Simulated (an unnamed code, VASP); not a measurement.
# MoS2: VASP beside the unnamed code

Aim: how closely do two programs agree when they are given the same cell, functional and k mesh? The structure shown comes from an earlier run, which isn't shown and may have moved the atoms alone.

Main program and level: unnamed code; plane waves, with VASP 6.6.1 beside it; LDA.

## 1. The starting structure

The structure is trigonal, space group R3m (No. 160). Conventional cell: a = 3.126 Å, b = 3.126 Å, c = 17.958 Å, α = 90.00°, β = 90.00°, γ = 120.00°. Nearest to Mo lie 6 S at 2.38 Å. S has 3 Mo at 2.38 Å nearest. S has 3 Mo at 2.38 Å nearest. Farther neighbours and most contacts between anions are not listed.

## 2. The unnamed code: elastic constants, LDA

The unnamed code runs on its default PAW (the set named soft_2) files.

Elastic constants are differences of stresses under small strains, so they test the stress and the mesh.

input.yaml

```yaml
crystal:
  lattice:
    - [1.5629958328, 0.9023960648, 5.986042338]
    - [-1.5629958328, 0.9023960648, 5.986042338]
    - [0.0, -1.8047921296, 5.986042338]
  atoms:
    - { symbol: Mo, position: [8.43303e-05, 8.43303e-05, 8.43303e-05] }
    - { symbol: S, position: [0.2470208361, 0.2470208361, 0.2470208361] }
    - { symbol: S, position: [0.4198948335, 0.4198948335, 0.4198948335] }
kpoints:
  mp_grid: { grid: [6, 6, 6] }
hamiltonian:
  xc: lda
scf:
  occupations: { method: gaussian, width: 0.02 }
output:
  forces: true
  stress: true
  eigenvalues: true
elastic:
  mode: relaxed_ion
  stencil: two_point
```

Started as:

```sh
> dft run input.yaml --threads 4 --pin off --max-ram 8192MiB --backend cpu --events-out ev --progress --plain --runs-dir out
```

Numbers of over 12 decimals in the logs are rounded to 6 here.

The log of the run:

```text
Engine: dft, x86_64-unknown-linux-gnu
Pseudopotentials: kind: paw
Pseudopotential: Mo, paw, valence charge 14, recommended cutoff 420 eV (normal), Mo.paw
Pseudopotential: S, paw, valence charge 6, recommended cutoff 420 eV (normal), S.paw
Functional definition: SPW92
  exchange = slater_x
  correlation = pw_c
Crystal: 3 atoms, lattice volume = 50.658 Å³
Basis set: ecut = 420 eV, 999 PW (Γ)
Bands: 17, of which v1, the nominal top of the filled ones, is band 13 counted from 1 (12 counted from 0)
Symmetry: 6 space group operations
Space group: R3m (ITA 160), of the structure as read, at distance tolerance 3.7e-5 Å
k-points: 32 of 216 (time reversal used)
Non-local potential: Mo, projectors of the file, l = 0: 3, l = 1: 2, l = 2: 2, l = 3: 1
Non-local potential: S, projectors of the file, l = 0: 2, l = 1: 2, l = 2: 2
PAW form: soft (Blöchl's): semilocal exchange-correlation on the pseudo side does not see the compensation charge
PAW frozen core: Mo, regenerated for the run's functional, and the local potential with it (the file was generated under x = pbe(κ = 0.804, μ = 0.219515), c = pbe(β = 0.066725))
PAW frozen core: S, regenerated for the run's functional, and the local potential with it (the file was generated under x = pbe(κ = 0.804, μ = 0.219515), c = pbe(β = 0.066725))
PAW one-centre angular grid: Mo, 590 points (default); XC on 64 Gauss nodes
PAW one-centre angular grid: S, 110 points (default); XC on 64 Gauss nodes
Initial density: superposition of atomic densities (neutral atoms: chi_scale 0, normalization atom), corrected by the library's trained network
Initial wavefunctions: pseudopotential atomic-orbital guess
Functional: x = slater, c = lda
SCF iter   1: F=—  HF=-6584.888224 eV  |F-HF|=—  |Δ(HF+E_count)|=         —  Δρ=7.73e-3  dr2=1.32e-2  ethr=1.77e-3  ⟨swp⟩=6.0  Hψ=3104  notcnv=0
preconditioner: auto → none  [insulator: Δε(μ)=0.731 eV  Ē_g=8.299 eV  σ=0.020 eV  W_gap=1.00  n_scr=16 (ndim 8)  ℏωp=22.1 eV  f_vac=0.007  D(μ)=0.00/eV (n_scr^D=0)  ε∞_Penn≈8.1]
SCF iter   2: F=—  HF=-6584.888478 eV  |F-HF|=—  |Δ(HF+E_count)|=   2.54e-4  Δρ=3.92e-3  dr2=4.11e-3  ethr=5.08e-5  ⟨swp⟩=2.2  Hψ=988  notcnv=0
SCF iter   3: F=—  HF=-6584.888714 eV  |F-HF|=—  |Δ(HF+E_count)|=   2.37e-4  Δρ=6.94e-4  dr2=8.05e-4  ethr=1.58e-5  ⟨swp⟩=2.0  Hψ=841  notcnv=0
SCF iter   4: F=—  HF=-6584.888486 eV  |F-HF|=—  |Δ(HF+E_count)|=   2.28e-4  Δρ=1.26e-4  dr2=4.64e-6  ethr=3.10e-6  ⟨swp⟩=2.0  Hψ=769  notcnv=0
SCF iter   5: F=—  HF=-6584.888485 eV  |F-HF|=—  |Δ(HF+E_count)|=   1.54e-6  Δρ=2.99e-5  dr2=1.55e-6  ethr=1.78e-8  ⟨swp⟩=2.1  Hψ=848  notcnv=0
SCF iter   6: F=—  HF=-6584.888437 eV  |F-HF|=—  |Δ(HF+E_count)|=   4.78e-5  Δρ=6.69e-6  dr2=2.92e-8  ethr=5.95e-9  ⟨swp⟩=2.0  Hψ=706  notcnv=0
SCF iter   7: F=—  HF=-6584.888437 eV  |F-HF|=—  |Δ(HF+E_count)|=   5.80e-9  Δρ=1.18e-6  dr2=4.51e-10  ethr=1.12e-10  ⟨swp⟩=2.3  Hψ=822  notcnv=0
SCF iter   8: F=—  HF=-6584.888437 eV  |F-HF|=—  |Δ(HF+E_count)|=  1.82e-11  Δρ=3.31e-7  dr2=5.48e-11  ethr=1.73e-12  ⟨swp⟩=2.1  Hψ=914  notcnv=0
SCF iter   9: F=—  HF=-6584.888437 eV  |F-HF|=—  |Δ(HF+E_count)|=  9.09e-12  Δρ=7.29e-8  dr2=1.90e-12  ethr=2.11e-13 (applied; sched 1.00e-12)  ⟨swp⟩=2.2  Hψ=843  notcnv=0
SCF iter  10: F=-6584.888437 eV  HF=-6584.888437 eV  |F-HF|=1.82e-12  |Δ(HF+E_count)|=  3.64e-12  Δρ=1.17e-8  dr2=1.92e-14  ethr=1.00e-12  ⟨swp⟩=3.0  Hψ=2263  notcnv=0
SCF 1 converged in 10 iterations: F = -6584.888437 eV  dr2 = 1.92e-14
  greatest PAW one-centre occupation: 0.999 electrons in one spin orbital (limit 2), on the Mo atom at site 0 (counted from 0), in its partial waves of l = 0
Crystal: 3 atoms, lattice volume = 50.556 Å³
Basis set: ecut = 420 eV, 983 PW (Γ)
Symmetry: 2 space group operations
k-points: 68 of 216 (time reversal used)
Initial density: handed on by an earlier stage of this run
Initial wavefunctions: pseudopotential atomic-orbital guess (no wavefunctions were taken with the density)
[...]
preconditioner: auto → none  [insulator: Δε(μ)=0.721 eV  Ē_g=8.344 eV  σ=0.020 eV  W_gap=1.00  n_scr=16 (ndim 8)  ℏωp=22.2 eV  f_vac=0.005  D(μ)=0.00/eV (n_scr^D=0)  ε∞_Penn≈8.1]
[...]
SCF 28 converged in 9 iterations: F = -6584.888422 eV  dr2 = 3.33e-20
relax step   3: F+E_penalty+E_count = -6584.88842180 eV  Δ(F+E_penalty+E_count) = -1.772e-9 eV  max|allowed force component| = 6.703e-5 eV/Å  Δτ_max = 0.0000 Å  (9 SCF iters, accepted)
[...]
SCF 29 converged in 8 iterations: F = -6584.888422 eV  dr2 = 1.52e-19
relax step   4: F+E_penalty+E_count = -6584.88842180 eV  Δ(F+E_penalty+E_count) = -2.146e-10 eV  max|allowed force component| = 3.787e-6 eV/Å  Δτ_max = 0.0000 Å  (8 SCF iters, accepted)
[...]
SCF iter   1: F=—  HF=-6584.888422 eV  |F-HF|=—  |Δ(HF+E_count)|=         —  Δρ=1.08e-9  dr2=1.82e-16  ethr=1.00e-12  ⟨swp⟩=2.2  Hψ=6781  notcnv=0
iter 2 did not close the SCF: its close was put off for the readings that it lacked (scf_convergence_deferred on its scf_iter line)
SCF iter   2: F=-6584.888422 eV  HF=-6584.888422 eV  |F-HF|=1.82e-12  |Δ(HF+E_count)|=  3.64e-12  Δρ=6.45e-10  dr2=8.83e-17  ethr=3.85e-16 (applied; sched 1.00e-12)  ⟨swp⟩=2.0  Hψ=1871  notcnv=0
iter 3 did not close the SCF: its close was put off for the readings that it lacked (scf_convergence_deferred on its scf_iter line)
SCF iter   3: F=-6584.888422 eV  HF=-6584.888422 eV  |F-HF|=9.09e-13  |Δ(HF+E_count)|=  9.09e-13  Δρ=4.14e-10  dr2=3.06e-17  ethr=3.85e-16 (applied; sched 1.00e-12)  ⟨swp⟩=1.0  Hψ=1156  notcnv=0
iter 4 did not close the SCF: its close was put off for the readings that it lacked (scf_convergence_deferred on its scf_iter line)
SCF iter   4: F=-6584.888422 eV  HF=-6584.888422 eV  |F-HF|=1.82e-12  |Δ(HF+E_count)|=  9.09e-13  Δρ=2.59e-10  dr2=1.06e-17  ethr=3.85e-16 (applied; sched 1.00e-12)  ⟨swp⟩=1.0  Hψ=1156  notcnv=0
iter 5 did not close the SCF: its close was put off for the readings that it lacked (scf_convergence_deferred on its scf_iter line)
SCF iter   5: F=-6584.888422 eV  HF=-6584.888422 eV  |F-HF|=9.09e-13  |Δ(HF+E_count)|=    0.00e0  Δρ=2.00e-10  dr2=6.16e-18  ethr=3.85e-16 (applied; sched 1.00e-12)  ⟨swp⟩=1.0  Hψ=1156  notcnv=0
SCF iter   6: F=-6584.888422 eV  HF=-6584.888422 eV  |F-HF|=9.09e-13  |Δ(HF+E_count)|=  9.09e-13  Δρ=1.47e-10  dr2=3.36e-18  ethr=1.00e-12  ⟨swp⟩=1.0  Hψ=2584  notcnv=0
SCF 30 converged in 6 iterations: F = -6584.888422 eV  dr2 = 3.36e-18
SCF converged after 10 iterations
Free energy (F): -6584.888437 eV
Harris-Foulkes:  -6584.888437 eV  (|F-HF|=1.82e-12)
Internal energy: -6584.888437 eV  (E = F + TS)
E sigma→0 (E₀):  -6584.888437 eV
Fermi energy:    12.095277 eV
--- Per-component energies (eV) ---
  E_band       = -139.094901
  E_kinetic    = 659.798212
  E_local      = -1866.429713  (includes V_loc(G=0)·N_el)
  E_nonlocal   = 206.442373
  E_hartree    = 713.061063
  E_xc         = -377.009110
  E_vxc        = -406.822446  (∫ρ·V_xc dr)
  E_paw        = -4226.890703  (= ΣΔE_a)
  E_vpaw       = -158.205473  (= ΣTr[D̂ρ^β])
  E_aug_tail   = 0.000020  (compensation charges beyond the density's cutoff)
  E_ewald      = -1694.639789
  E_core_change = 0.779211  (= ΣΔE_core)
  E_smearing   = -0.000000  (= −TS)
  E_closure    = -0.000000  (closes the sum)
  Σ components = -6584.888437   (vs F -6584.888437, Δ=0.00e0)
--- Forces (eV/Å), atoms counted from 1 ---
  atom   1  Mo     0.00000000    -0.00000000    -0.00003187
  atom   2  S      0.00000000    -0.00000000    -0.00000978
  atom   3  S      0.00000000     0.00000000     0.00004099
  max |Σ_I F_I| component: 6.57e-7 eV/Å
--- Stress (GPa, compression-positive) ---
       -0.000574       0.000000       0.000000
        0.000000      -0.000574       0.000000
        0.000000       0.000000      -0.002398
  P = ⅓ Tr σ = -0.0012 GPa (-0.012 kbar)
--- Band table (eV; the first three rows and the last of 32) ---
  k-point 0: bands = [... 9 lower, 9.3811, 9.3811, 10.2504, 10.6047, 13.7170, 13.7170, 14.1783, 14.1783]
  k-point 1: bands = [... 9 lower, 8.6915, 8.7839, 10.2049, 10.5937, 13.0997, 13.7741, 13.8232, 14.3217]
  k-point 2: bands = [... 9 lower, 7.9219, 9.5557, 9.6606, 9.8080, 13.0261, 13.3429, 14.8185, 14.9472]
  k-point 31: bands = [... 9 lower, 8.2181, 9.4225, 9.4225, 11.7299, 13.8524, 13.8524, 13.9875, 13.9875]
--- Elastic constants: 3 strain directions × 2 members + reference (group order 6) ---
  dense FFT box of the reference and of every strained cell: 45×45×45
  strains applied: 11, 33, 23; error gains: componentwise 1.00 (the most a stress slope's error grows in a printed constant), spectral 1.41 (1 for all six strains in a standard setting)
  C = ∂σ_k/∂η_j (tension-positive GPa; Voigt order 11 22 33 23 13 12):
       246.359     61.325     16.100      4.987      0.000      0.000
        61.325    246.359     16.100     -4.987      0.000      0.000
        16.103     16.103     46.893     -0.000      0.000      0.000
         4.992     -4.992     -0.000     22.351      0.000      0.000
         0.000     -0.000     -0.000      0.000     22.351      4.992
         0.000     -0.000      0.000      0.000      4.987     92.517
  reference stress σ⁰ (GPa):      0.001      0.001      0.002     -0.000     -0.000     -0.000
  C* (energy form; C + prestress term) asymmetry max|C*_kj − C*_jk| = 4.622e-3 GPa — a small one proves nothing (zero by symmetry where the batch's group is 432, −43m or m−3m); a large one is finite-difference/SCF noise where every solve meets its electron count
  moduli (Voigt/Reuss/Hill, GPa): K = 80.74/41.27/61.00   G = 57.18/33.95/45.57   E = 109.45   ν = 0.201
  mechanically stable: yes (min eigenvalue of sym C = 22.00 GPa)
  strain η (Voigt 11):  stress-route row diagonal C_11 = 246.36 GPa, energy-path curvature d²(F+E_count+ΔE)/dδ²/Ω₀ = 246.35 GPa
         δ    σ_11 (GPa)             F (eV)   n_scf  n_hpsi   n_pw
    -2.000e-3      -0.4959       -6584.8882794       6   15212   1006   relax 4 steps, max|allowed force component| 4.40e-5 eV/Å
     2.000e-3       0.4895       -6584.8882794       6   15217   1012   relax 3 steps, max|allowed force component| 8.65e-6 eV/Å
  strain η (Voigt 33):  stress-route row diagonal C_33 = 46.89 GPa, energy-path curvature d²(F+E_count+ΔE)/dδ²/Ω₀ = 46.90 GPa
         δ    σ_33 (GPa)             F (eV)   n_scf  n_hpsi   n_pw
    -2.000e-3      -0.0932       -6584.8884070       6    7181   1008   relax 4 steps, max|allowed force component| 2.96e-5 eV/Å
     2.000e-3       0.0944       -6584.8884033       6    7164   1012   relax 5 steps, max|allowed force component| 1.18e-7 eV/Å
  strain η (Voigt 23):  stress-route row diagonal C_44 = 22.35 GPa, energy-path curvature d²(F+E_count+ΔE)/dδ²/Ω₀ = 22.34 GPa
         δ    σ_23 (GPa)             F (eV)   n_scf  n_hpsi   n_pw
    -2.000e-3      -0.0442       -6584.8884220       6   15242   1012   relax 3 steps, max|allowed force component| 1.19e-5 eV/Å
     2.000e-3       0.0452       -6584.8884218       6   15224   1012   relax 4 steps, max|allowed force component| 3.79e-6 eV/Å
```

Run time: 22 s. Hardware: 4 threads of AMD EPYC 7R13 (Zen 3), shared host; peak memory 0.5 GiB.

The column dr2 measures how far the density is from self-consistency, as an energy; F and HF (Harris–Foulkes) agree once it is small.

(Continued in part 2 of 2.)

[Lines on the potential files, build, host, timing and source positions are cut from VASP's logs without a mark.]

[Logs are printed without paths, hosts, clocks, repeated set-up lines and the standing remarks that a program may print on its own settings, such as how far it seeks lower states.]

[Hosts, paths, dates, database ids (printed as entryN), source tags and the programs' standing remarks are cut or masked in the printed files.]

[VASP runs that did not converge can be left out without a line of their own.]
